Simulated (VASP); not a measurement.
# In2Au3 in VASP: reference runs

Aim: a first look at In2Au3 with PBE, on the cell as given.

All numbers are computed with VASP 6.6.1; they aren't measurements. Logs are shortened: lines on timing, memory, paths and dates and some standing lists are left out, and cuts for length are marked.

## Step 1: The cell of the first run

The cell holds a slab with vacuum, 10 atoms: a = 4.620 Å, b = 4.620 Å, c = 24.443 Å, α = 90.00°, β = 90.00°, γ = 120.00°.

## Step 2: Single point, PBE (the (0 0 1) slab of In2Au3, cut from the database cell, not relaxed)

Input file INCAR:

```
SYSTEM = In2Au3
PREC = Accurate ; ENCUT = 520
EDIFF = 1E-7 ; ISMEAR = -1
SIGMA = 0.05 ; LREAL = .FALSE.
LASPH = .TRUE. ; NELM = 100
ALGO = Normal ; ISIF = 2
LWAVE = .FALSE. ; LCHARG = .FALSE.
LDIPOL = .TRUE. ; IDIPOL = 3
DIPOL = 0.5 0.5 0.500 ; GGA = PE
NBANDS = 70
```

Input file KPOINTS:

```
Automatic mesh
0
G
  7 7 1
  0 0 0
```

Input file POSCAR:

```
In2Au3
1.0
    4.6202052422      0.0000000000      0.0000000000
   -2.3101026211      4.0012151104      0.0000000000
    0.0000000000      0.0000000000     24.4429595827
In Au
4 6
Direct
    0.3333333300      0.6666666600      0.3068368204
    0.6666666700      0.3333333400      0.4580771565
    0.3333333300      0.6666666600      0.5419228435
    0.6666666700      0.3333333400      0.6931631796
    0.6666666700      0.3333333400      0.3369783584
    0.0000000000      0.0000000000      0.3824569885
    0.3333333300      0.6666666600      0.4279356185
    0.6666666700      0.3333333400      0.5720643815
    0.0000000000      0.0000000000      0.6175430115
    0.3333333300      0.6666666600      0.6630216416
```

Potentials or basis: VASP PAW PBE potentials, release 64 (In_d, Au).

The run is started by

```bash
$ cat potpaw_PBE.64/In_d/POTCAR potpaw_PBE.64/Au/POTCAR > POTCAR
$ mpirun -np 1 vasp_std > vasp.out
```

OUTCAR:

```text
SYSTEM = In2Au3
   PREC = Accurate
   ENCUT = 520
   EDIFF = 1E-7
   ISMEAR = -1
   LREAL = .FALSE.
   LASPH = .TRUE.
   NELM = 100
   ISIF = 2
   GGA = PE

 ion  position               nearest neighbor table
   1  0.333  0.667  0.307-   5 2.77   5 2.77   5 2.77   7 2.96   6 3.25   6 3.25   6 3.25
   2  0.667  0.333  0.458-   7 2.77   7 2.77   7 2.77   8 2.79   5 2.96   6 3.25   6 3.25   6 3.25
                             3 3.36   3 3.36   3 3.36
   3  0.333  0.667  0.542-   8 2.77   8 2.77   8 2.77   7 2.79  10 2.96   9 3.25   9 3.25   9 3.25
                             2 3.36   2 3.36   2 3.36
   4  0.667  0.333  0.693-  10 2.77  10 2.77  10 2.77   8 2.96   9 3.25   9 3.25   9 3.25
   5  0.667  0.333  0.337-   1 2.77   1 2.77   1 2.77   6 2.89   6 2.89   6 2.89   2 2.96   7 3.47
                             7 3.47   7 3.47
   6  0.000  0.000  0.382-   7 2.89   5 2.89   7 2.89   7 2.89   5 2.89   5 2.89   2 3.25   1 3.25
                             2 3.25   2 3.25   1 3.25   1 3.25
   7  0.333  0.667  0.428-   2 2.77   2 2.77   2 2.77   3 2.79   6 2.89   6 2.89   6 2.89   1 2.96
                             5 3.47   5 3.47   5 3.47
   8  0.667  0.333  0.572-   3 2.77   3 2.77   3 2.77   2 2.79   9 2.89   9 2.89   9 2.89   4 2.96
                            10 3.47  10 3.47  10 3.47
   9  0.000  0.000  0.618-   8 2.89  10 2.89   8 2.89   8 2.89  10 2.89  10 2.89   3 3.25   4 3.25
                             3 3.25   3 3.25   4 3.25   4 3.25
  10  0.333  0.667  0.663-   4 2.77   4 2.77   4 2.77   9 2.89   9 2.89   9 2.89   3 2.96   8 3.47
                             8 3.47   8 3.47

  LATTYP: Found a hexagonal cell.
 ALAT       =     4.6202052422
 C/A-ratio  =     5.2904488657

  Lattice vectors:

 A1 = (   4.6202052422,   0.0000000000,   0.0000000000)
 A2 = (  -2.3101026211,   4.0012151104,   0.0000000000)
 A3 = (   0.0000000000,   0.0000000000,  24.4429595827)

Analysis of symmetry for initial positions (statically):
=====================================================================
 Subroutine PRICEL returns:
 Original cell was already a primitive cell.

 Routine SETGRP: Setting up the symmetry group for a
 hexagonal supercell.

 Subroutine GETGRP returns: Found 12 space group operations
 (whereof 12 operations were pure point group operations)
 out of a pool of 24 trial point group operations.

The static configuration has the point symmetry D_3d.

Analysis of symmetry for dynamics (positions and initial velocities):
=====================================================================
 Subroutine PRICEL returns:
 Original cell was already a primitive cell.

 Routine SETGRP: Setting up the symmetry group for a
 hexagonal supercell.

 Subroutine GETGRP returns: Found 12 space group operations
 (whereof 12 operations were pure point group operations)
 out of a pool of 24 trial point group operations.
[... 123 lines left out ...]
  Thomas-Fermi vector in A             =   2.181242
   LORBIT       =      0    0 simple, 1 ext, 2 COOP (PROOUT), +10 PAW based schemes
   GGA     = PE    functional components
   LHFCALC =     F    Hartree Fock is set to
   AEXX    =    0.0000 exact exchange contribution
   IVDW    =     0    specifies the selected vdW correction
   LEPSILON=     F    determine dielectric tensor
   LRPA    =     F    only Hartree local field effects (RPA)
 non-spin polarized calculation
  energy-cutoff  :      520.00
  volume of cell :      451.86
 maximum number of plane-waves:     12245
 NGX is ok and might be reduce to    36
   NGX = 17   NGY = 17   NGZ = 91

 dipolmoment           0.000000      0.000000     -0.000000 electrons x Angstroem

 number of electron     117.9999994 magnetization

 dipolmoment           0.000000      0.000000      0.000000 electrons x Angstroem

 Free energy of the ion-electron system (eV)
  ---------------------------------------------------
  ext. energy  EPLUGINS =         0.00000000
  ---------------------------------------------------
  free energy    TOTEN  =       -30.11260112 eV

  energy without entropy =      -30.07561558  energy(sigma->0) =      -30.09410835

 E-fermi :   1.6007     XC(G=0):  -5.9153

 val. band max:        1.5416911835   @ k =   0.1429   0.0000   0.0000
 cond. band min:       1.6209304993   @ k =   0.1429   0.1429   0.0000
 fundamental gap:      0.0792393158
 Fermi energy:         1.6006886368

 k-point     1 :       0.0000    0.0000    0.0000
  band No.  band energies     occupation
      1     -13.1828      2.00000
      2     -13.1736      2.00000
      3     -13.1736      2.00000
      4     -13.1299      2.00000
      5     -13.1299      2.00000
      6     -13.0486      2.00000
[... 573 lines left out ...]
     69       6.7770      0.00000
     70       7.2134      0.00000

------------------------ aborting loop because EDIFF is reached ----------------------------------------

 vacuum level on the upper side and lower side of the slab       (xc-potential included)        -0.102        -0.102

  FORCE on cell =-STRESS in cart. coord.  units (eV):
  Direction    XX          YY          ZZ          XY          YZ          ZX
  --------------------------------------------------------------------------------------
  -------------------------------------------------------------------------------------
  Total        2.3518861      2.3518861      4.1074435      0.0000000      0.0000000      0.0000000
  in kB        8.3391140      8.3391140     14.5638174      0.0000000      0.0000000      0.0000000
  external PRESSURE =      10.4140151 kB  Pullay stress =       0.0000000 kB

 VOLUME and BASIS-vectors are now :
 -----------------------------------------------------------------------------
  energy-cutoff  :      520.00
  volume of cell :      451.86
      direct lattice vectors                 reciprocal lattice vectors
     4.620205242  0.000000000  0.000000000     0.216440601  0.124962039  0.000000000
    -2.310102621  4.001215110  0.000000000     0.000000000  0.249924079  0.000000000
     0.000000000  0.000000000 24.442959583     0.000000000  0.000000000  0.040911576

 POSITION                                       TOTAL-FORCE (eV/Angst)
 -----------------------------------------------------------------------------------
      0.00000      2.66748      7.50000        -0.000000      0.000000     -0.276180
      2.31010      1.33374     11.19676        -0.000000      0.000000     -0.068650
      0.00000      2.66748     13.24620        -0.000000     -0.000000      0.068650
      2.31010      1.33374     16.94296         0.000000     -0.000000      0.276180
      2.31010      1.33374      8.23675         0.000000     -0.000000     -0.251593
      0.00000      0.00000      9.34838        -0.000000     -0.000000     -0.023419
      0.00000      2.66748     10.46001         0.000000     -0.000000      0.185361
      2.31010      1.33374     13.98295        -0.000000      0.000000     -0.185361
      0.00000      0.00000     15.09458        -0.000000     -0.000000      0.023419
      0.00000      2.66748     16.20621         0.000000     -0.000000      0.251593
 -----------------------------------------------------------------------------------
    total drift:                                0.000000      0.000000      0.000000

  FREE ENERGIE OF THE ION-ELECTRON SYSTEM (eV)
  ---------------------------------------------------
  free  energy   TOTEN  =       -30.1126011248 eV

  energy  without entropy=      -30.0756155761  energy(sigma->0) =      -30.09410835

 vacuum level on the upper side and lower side of the slab         5.677         5.677
```

OSZICAR:

```text
N       E                     dE             d eps       ncg     rms          rms(c)
DAV:   1     0.115540363606E+04    0.11554E+04   -0.52770E+04  1128   0.168E+03
DAV:   2     0.116466356354E+03   -0.10389E+04   -0.99817E+03  1184   0.432E+02
DAV:   3    -0.245230561782E+02   -0.14099E+03   -0.13549E+03  1252   0.183E+02
DAV:   4    -0.321340571392E+02   -0.76110E+01   -0.74764E+01  1360   0.417E+01
[... 16 lines left out ...]
DAV:  21    -0.301125953571E+02   -0.26344E-04   -0.16693E-06   864   0.178E-03    0.145E-03
DAV:  22    -0.301125994045E+02   -0.40474E-05   -0.15761E-07   852   0.123E-03    0.354E-04
DAV:  23    -0.301126005523E+02   -0.11478E-05   -0.41216E-08   794   0.578E-04    0.160E-04
DAV:  24    -0.301126010749E+02   -0.52259E-06   -0.23466E-08   784   0.467E-04    0.971E-05
DAV:  25    -0.301126011248E+02   -0.49922E-07   -0.34825E-09   752   0.267E-04
   1 F= -.30112601E+02 E0= -.30094108E+02  d E =-.369855E-01
```

stdout:

```text
POSCAR found type information on POSCAR InAu
 POSCAR found :  2 types and      10 ions
 scaLAPACK will be used
 LDA part: xc-table for (Slater+PW92), standard interpolation
 POSCAR, INCAR and KPOINTS ok, starting setup
 FFT: planning ... GRIDC
 FFT: planning ... GRID_SOFT
 FFT: planning ... GRID
 WAVECAR not read
 entering main loop
```

Run time: 11 min. Hardware: 1 thread of Intel Xeon Platinum 8259CL at 2.50GHz (Skylake/Cascade Lake), shared host; peak memory 0.62 GiB.

What came out:

```yaml
Free_energy: -30.1126 eV
Largest_force: 0.276 eV/Å
Band_gap_on_the_k_mesh: none (metal or under the smearing width)
```

Forces in eV/Å, atoms in the order of the input:
```
In   0.000  0.000 -0.276
In   0.000  0.000 -0.069
In   0.000  0.000  0.069
In   0.000  0.000  0.276
Au   0.000  0.000 -0.252
Au   0.000  0.000 -0.023
Au   0.000  0.000  0.185
Au   0.000  0.000 -0.185
Au   0.000  0.000  0.023
Au   0.000  0.000  0.252
```
